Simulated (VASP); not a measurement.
# KMnF3 (Pm-3m) in VASP: a series of runs

Runs on KMnF3. Level: r2SCAN. Tasks: single point.

All numbers are computed with VASP 6.6.1; they aren't measurements. Logs are shortened: lines on timing, memory, paths and dates and some standing lists are left out, and cuts for length are marked.

## (1) The cell of the first run

The structure is cubic, space group Pm-3m (No. 221). The conventional cell has a = 4.102 Å, b = 4.102 Å, c = 4.102 Å, α = 90.00°, β = 90.00°, γ = 90.00°. Within 3.8 Å of K (site symmetry m-3m) lie 12 F at 2.90 Å and 8 Mn at 3.55 Å. Mn (site symmetry m-3m) has 6 F at 2.05 Å within 2.7 Å. Within 2.7 Å of F (site symmetry 4/mmm) lie 2 Mn at 2.05 Å.

## (2) Single point, r2SCAN, collinear spin, ferromagnetic start (13.80 Å³/atom)

POSCAR

```
KMnF3
1.0
    4.1019722600      0.0000000000      0.0000000000
    0.0000000000      4.1019722600      0.0000000000
    0.0000000000      0.0000000000      4.1019722600
K Mn F
1 1 3
Direct
    0.5000000000      0.5000000000      0.5000000000
    0.0000000000      0.0000000000      0.0000000000
    0.5000000000      0.0000000000      0.0000000000
    0.0000000000      0.5000000000      0.0000000000
    0.0000000000      0.0000000000      0.5000000000
```

INCAR.step1

```
PREC     = Accurate       # precision mode
ENCUT    = 520            # plane-wave cutoff, eV
ISMEAR   = 0              # smearing method
SIGMA    = 0.02           # smearing width, eV
LREAL    = F              # projectors in reciprocal space
LASPH    = T              # aspherical terms in the spheres
NELM     = 150            # most SCF steps
ISPIN    = 2              # spin polarisation
MAGMOM   = 0 4.65 0 0 0   # initial moments
LMAXMIX  = 4              # l up to which the mixer works
NBANDS   = 34             # bands
GGA      = PE             # functional
ALGO     = Normal         # electronic algorithm
EDIFF    = 1E-4           # SCF threshold, eV
LWAVE    = T              # write WAVECAR
LCHARG   = F              # write CHGCAR
```

INCAR.step2

```
PREC     = Accurate       # precision mode
ENCUT    = 520            # plane-wave cutoff, eV
EDIFF    = 1E-7           # SCF threshold, eV
ISMEAR   = 0              # smearing method
SIGMA    = 0.02           # smearing width, eV
LREAL    = F              # projectors in reciprocal space
LASPH    = T              # aspherical terms in the spheres
NELM     = 150            # most SCF steps
ALGO     = Normal         # electronic algorithm
ISIF     = 2              # what is computed and relaxed
LWAVE    = F              # write WAVECAR
LCHARG   = F              # write CHGCAR
ISPIN    = 2              # spin polarisation
MAGMOM   = 0 4.65 0 0 0   # initial moments
LORBIT   = 11             # projections on sites
LMAXMIX  = 4              # l up to which the mixer works
METAGGA  = R2SCAN         # meta-GGA
LMIXTAU  = T            
NBANDS   = 34             # bands
ISTART   = 1
```

KPOINTS

```
regular mesh
0
Gamma
  6 6 6
```

Potentials or basis: VASP PAW PBE potentials, release 64 (K_sv, Mn_pv, F).

Run with:

```sh
> cat potpaw_PBE.64/K_sv/POTCAR potpaw_PBE.64/Mn_pv/POTCAR potpaw_PBE.64/F/POTCAR > POTCAR
> cp INCAR.step1 INCAR
> mpirun -np 1 vasp_std > vasp.out
> cp INCAR.step2 INCAR
> mpirun -np 1 vasp_std > vasp.out
```

OUTCAR:

```text
PREC = Accurate
   ENCUT = 520
   EDIFF = 1E-7
   ISMEAR = 0
   LREAL = F
   LASPH = T
   NELM = 150
   ISIF = 2
   ISPIN = 2
   LORBIT = 11
   METAGGA = R2SCAN
   ISTART = 1

 ion  position               nearest neighbor table
   1  0.500  0.500  0.500-
   2  0.000  0.000  0.000-   3 2.05   4 2.05   5 2.05   5 2.05   4 2.05   3 2.05
   3  0.500  0.000  0.000-   2 2.05   2 2.05
   4  0.000  0.500  0.000-   2 2.05   2 2.05
   5  0.000  0.000  0.500-   2 2.05   2 2.05

  LATTYP: Found a simple cubic cell.
 ALAT       =     4.1019722600

  Lattice vectors:

 A1 = (   4.1019722600,   0.0000000000,   0.0000000000)
 A2 = (   0.0000000000,   4.1019722600,   0.0000000000)
 A3 = (   0.0000000000,   0.0000000000,   4.1019722600)

Analysis of symmetry for initial positions (statically):
=====================================================================
 Subroutine PRICEL returns:
 Original cell was already a primitive cell.

 Routine SETGRP: Setting up the symmetry group for a
 simple cubic supercell.

 Subroutine GETGRP returns: Found 48 space group operations
 (whereof 48 operations were pure point group operations)
 out of a pool of 48 trial point group operations.

The static configuration has the point symmetry O_h .

Analysis of symmetry for dynamics (positions and initial velocities):
=====================================================================
 Subroutine PRICEL returns:
 Original cell was already a primitive cell.

 Routine SETGRP: Setting up the symmetry group for a
 simple cubic supercell.

 Subroutine GETGRP returns: Found 48 space group operations
 (whereof 48 operations were pure point group operations)
 out of a pool of 48 trial point group operations.

The dynamic configuration has the point symmetry O_h .

Analysis of structural, dynamic, and magnetic symmetry:
=====================================================================
 Subroutine PRICEL returns:
 Original cell was already a primitive cell.

 Routine SETGRP: Setting up the symmetry group for a
 simple cubic supercell.

 Subroutine GETGRP returns: Found 48 space group operations
 (whereof 48 operations were pure point group operations)
 out of a pool of 48 trial point group operations.

The overall configuration has the point symmetry O_h .

 Subroutine INISYM returns: Found 48 space group operations
 (whereof 48 operations are pure point group operations),
 and found     1 'primitive' translations

----------------------------------------------------------------------------------------

                                     Primitive cell

  volume of cell :      69.0205

  direct lattice vectors                    reciprocal lattice vectors
     4.101972260  0.000000000  0.000000000     0.243785169  0.000000000  0.000000000
     0.000000000  4.101972260  0.000000000     0.000000000  0.243785169  0.000000000
     0.000000000  0.000000000  4.101972260     0.000000000  0.000000000  0.243785169

  length of vectors
     4.101972260  4.101972260  4.101972260     0.243785169  0.243785169  0.243785169

  position of ions in fractional coordinates (direct lattice)
     0.500000000  0.500000000  0.500000000
     0.000000000  0.000000000  0.000000000
     0.500000000  0.000000000  0.000000000
     0.000000000  0.500000000  0.000000000
     0.000000000  0.000000000  0.500000000

  ion indices of the primitive-cell ions
   primitive index   ion index
                 1           1
                 2           2
                 3           3
                 4           4
                 5           5

----------------------------------------------------------------------------------------

 KPOINTS: regular mesh

Automatic generation of k-mesh.
 Grid dimensions read from file:
 generate k-points for:    6    6    6

 Generating k-lattice:

  Cartesian coordinates                     Fractional coordinates (reciprocal lattice)
     0.040630861  0.000000000  0.000000000     0.166666667  0.000000000  0.000000000
     0.000000000  0.040630861  0.000000000     0.000000000  0.166666667  0.000000000
     0.000000000  0.000000000  0.040630861     0.000000000  0.000000000  0.166666667

  Length of vectors
     0.040630861  0.040630861  0.040630861

  Shift w.r.t. Gamma in fractional coordinates (k-lattice)
     0.000000000  0.000000000  0.000000000

 Subroutine IBZKPT returns following result:
 ===========================================

 Found     20 irreducible k-points:

 Following reciprocal coordinates:
            Coordinates               Weight
  0.000000  0.000000  0.000000      1.000000
  0.166667  0.000000  0.000000      6.000000
  0.333333  0.000000  0.000000      6.000000
  0.500000  0.000000  0.000000      3.000000
  0.166667  0.166667  0.000000     12.000000
  0.333333  0.166667  0.000000     24.000000
[... 12 lines left out ...]
  0.500000  0.500000  0.333333      6.000000
  0.500000  0.500000  0.500000      1.000000
   k-points           NKPTS =     20   k-points in BZ     NKDIM =     20   number of bands    NBANDS=     34
   number of dos      NEDOS =    301   number of ions     NIONS =      5
   total plane-waves  NPLWV =  32768
   dimension x,y,z NGX =    32 NGY =   32 NGZ =   32
   dimension x,y,z NGXF=    64 NGYF=   64 NGZF=   64
   ions per type =               1   1   3
   NGX,Y,Z   is equivalent  to a cutoff of  12.97, 12.97, 12.97 a.u.
   NGXF,Y,Z  is equivalent  to a cutoff of  25.94, 25.94, 25.94 a.u.
 SYSTEM =  unknown system
   PREC   = accura    normal or accurate (medium, high low for compatibility)
   ISTART =      1    job   : 0-new  1-cont  2-samecut
   ICHARG =      0    charge: 1-file 2-atom 10-const
   ISPIN  =      2    spin polarized calculation?
   LNONCOLLINEAR =      F non collinear calculations
   LSORBIT =      F    spin-orbit coupling
   LASPH  =      T    aspherical Exc in radial PAW
   ENCUT  =  520.0 eV  38.22 Ry    6.18 a.u.   7.63  7.63  7.63*2*pi/ulx,y,z
   NELM   =    150;   NELMIN=  2; NELMDL=  0     # of ELM steps
   EDIFF  = 0.1E-06   stopping-criterion for ELM
   LREAL  =      F    real-space projection
   EDIFFG = 0.1E-05   stopping-criterion for IOM
   NSW    =      0    number of steps for IOM
   IBRION =     -1    ionic relax: 0-MD 1-quasi-New 2-CG
   NFREE  =      0    steps in history (QN), initial steepest desc. (CG)
   ISIF   =      2    stress and relaxation
   ISYM   =      2    0-nonsym 1-usesym 2-fastsym
   POTIM  = 0.5000    time-step for ionic-motion
   TEBEG  =    0.0;   TEEND  =   0.0 temperature during run
   PSTRESS=    0.0 pullay stress
   NELECT =      43.0000    total number of electrons
   NUPDOWN=      -1.0000    fix difference up-down
   EMIN   =  10.00;   EMAX   =-10.00  energy-range for DOS
   EFERMI =   0.00;   METHOD = LEGACY
   ISMEAR =     0;   SIGMA  =   0.02  broadening in eV -4-tet -1-fermi 0-gaus
   EFERMI_NEDOS =   21; number of points for ismear=-14 and -15
   IALGO  =     38    algorithm
   IMIX   =      4    mixing-type and parameters
     AMIX     =   0.40;   BMIX     =  1.00
     AMIX_MAG =   1.60;   BMIX_MAG =  1.00
  volume/ion in A,a.u.               =      13.80        93.15
  Fermi-wavevector in a.u.,A,eV,Ry     =   1.398207  2.642229 26.599171  1.954984
  Thomas-Fermi vector in A             =   2.521388
   LORBIT       =     11    0 simple, 1 ext, 2 COOP (PROOUT), +10 PAW based schemes
   METAGGA = R2SCAN    functional components
   LHFCALC =     F    Hartree Fock is set to
   AEXX    =    0.0000 exact exchange contribution
   IVDW    =     0    specifies the selected vdW correction
   LEPSILON=     F    determine dielectric tensor
   LRPA    =     F    only Hartree local field effects (RPA)
 spin polarized calculation
 Gauss-broadening in eV      SIGMA  =   0.02
  energy-cutoff  :      520.00
  volume of cell :       69.02
 maximum number of plane-waves:      1881
 NGX is ok and might be reduce to    32
   NGX = 15   NGY = 15   NGZ = 15

 number of electron      43.0000037 magnetization       4.9999999

 Free energy of the ion-electron system (eV)
  ---------------------------------------------------
  ext. energy  EPLUGINS =         0.00000000
  ---------------------------------------------------
  free energy    TOTEN  =       -45.02967238 eV

  energy without entropy =      -45.02967238  energy(sigma->0) =      -45.02967238

 E-fermi :   3.5621     XC(G=0): -10.3154

 val. band max:        3.4581894023   @ k =   0.5000   0.5000   0.5000
 cond. band min:       5.3722709184   @ k =   0.0000   0.0000   0.0000
 fundamental gap:      1.9140815161
 Fermi energy:         3.5621259990

 spin component 1

 k-point     1 :       0.0000    0.0000    0.0000
  band No.  band energies     occupation
      1     -48.9311      1.00000
      2     -48.9311      1.00000
      3     -48.9311      1.00000
      4     -28.6859      1.00000
      5     -23.0759      1.00000
      6     -22.6212      1.00000
[... 709 lines left out ...]
     32      13.5967      0.00000
     33      13.5967      0.00000
 Fermi energy:         3.5621259990

 spin component 2

 k-point     1 :       0.0000    0.0000    0.0000
  band No.  band energies     occupation
      1     -42.4459      1.00000
      2     -42.4459      1.00000
      3     -42.4459      1.00000
      4     -28.6864      1.00000
      5     -22.8950      1.00000
      6     -22.4341      1.00000
[... 709 lines left out ...]
     32      13.8907      0.00000
     33      13.8907      0.00000
 [bands above 33 left out]

------------------------ aborting loop because EDIFF is reached ----------------------------------------

  FORCE on cell =-STRESS in cart. coord.  units (eV):
  Direction    XX          YY          ZZ          XY          YZ          ZX
  --------------------------------------------------------------------------------------
  -------------------------------------------------------------------------------------
  Total        2.1964550      2.1964550      2.1964550     -0.0000000      0.0000000      0.0000000
  in kB       50.9864464     50.9864464     50.9864464     -0.0000000      0.0000000      0.0000000
  external PRESSURE =      50.9864464 kB  Pullay stress =       0.0000000 kB

 VOLUME and BASIS-vectors are now :
 -----------------------------------------------------------------------------
  energy-cutoff  :      520.00
  volume of cell :       69.02
      direct lattice vectors                 reciprocal lattice vectors
     4.101972260  0.000000000  0.000000000     0.243785169  0.000000000  0.000000000
     0.000000000  4.101972260  0.000000000     0.000000000  0.243785169  0.000000000
     0.000000000  0.000000000  4.101972260     0.000000000  0.000000000  0.243785169

 POSITION                                       TOTAL-FORCE (eV/Angst)
 -----------------------------------------------------------------------------------
      2.05099      2.05099      2.05099         0.000000      0.000000      0.000000
      0.00000      0.00000      0.00000         0.000000      0.000000      0.000000
      2.05099      0.00000      0.00000         0.000000      0.000000      0.000000
      0.00000      2.05099      0.00000         0.000000      0.000000      0.000000
      0.00000      0.00000      2.05099         0.000000      0.000000      0.000000
 -----------------------------------------------------------------------------------
    total drift:                                0.000000      0.000000     -0.000000

  FREE ENERGIE OF THE ION-ELECTRON SYSTEM (eV)
  ---------------------------------------------------
  free  energy   TOTEN  =       -45.0296723819 eV

  energy  without entropy=      -45.0296723819  energy(sigma->0) =      -45.02967238

 total charge

# of ion       s       p       d       tot
------------------------------------------
    1        1.955   5.680   0.020   7.655
    2        0.191   6.178   5.001  11.370
    3        1.737   4.407   0.000   6.145
    4        1.737   4.407   0.000   6.145
    5        1.737   4.407   0.000   6.145
--------------------------------------------------
tot          7.358  25.080   5.021  37.459

 magnetization (x)

# of ion       s       p       d       tot
------------------------------------------
    1       -0.000  -0.001   0.000  -0.001
    2        0.021   0.024   4.564   4.609
    3        0.008   0.060   0.000   0.068
    4        0.008   0.060   0.000   0.068
    5        0.008   0.060   0.000   0.068
--------------------------------------------------
tot          0.044   0.204   4.564   4.811
```

It took 5.5 min on 1 thread of Intel Xeon 8259CL, shared host; peak memory 0.27 GiB.

What came out:

```yaml
Free_energy: -45.0297 eV
Pressure: 5.1 GPa
Band_gap_on_the_k_mesh: 1.91 eV (least direct gap 3.18 eV)
Net_moment: 5.00 μB per cell
Site_moments: K -0.00; Mn +4.61; F +0.07 μB
Valence_electrons_inside_the_program's_atomic_spheres: K 7.66; Mn 11.37; F 6.14
```

Caveat: the cell stands under pressure; the PAW data sets were made with another functional, which shifts forces and pressure a little; a cell with one magnetic atom can't hold antiferromagnetic order, which such compounds often take. r2SCAN opens gaps a little over a GGA but as a rule still falls short of measured ones.

[end of part 1 of 2]
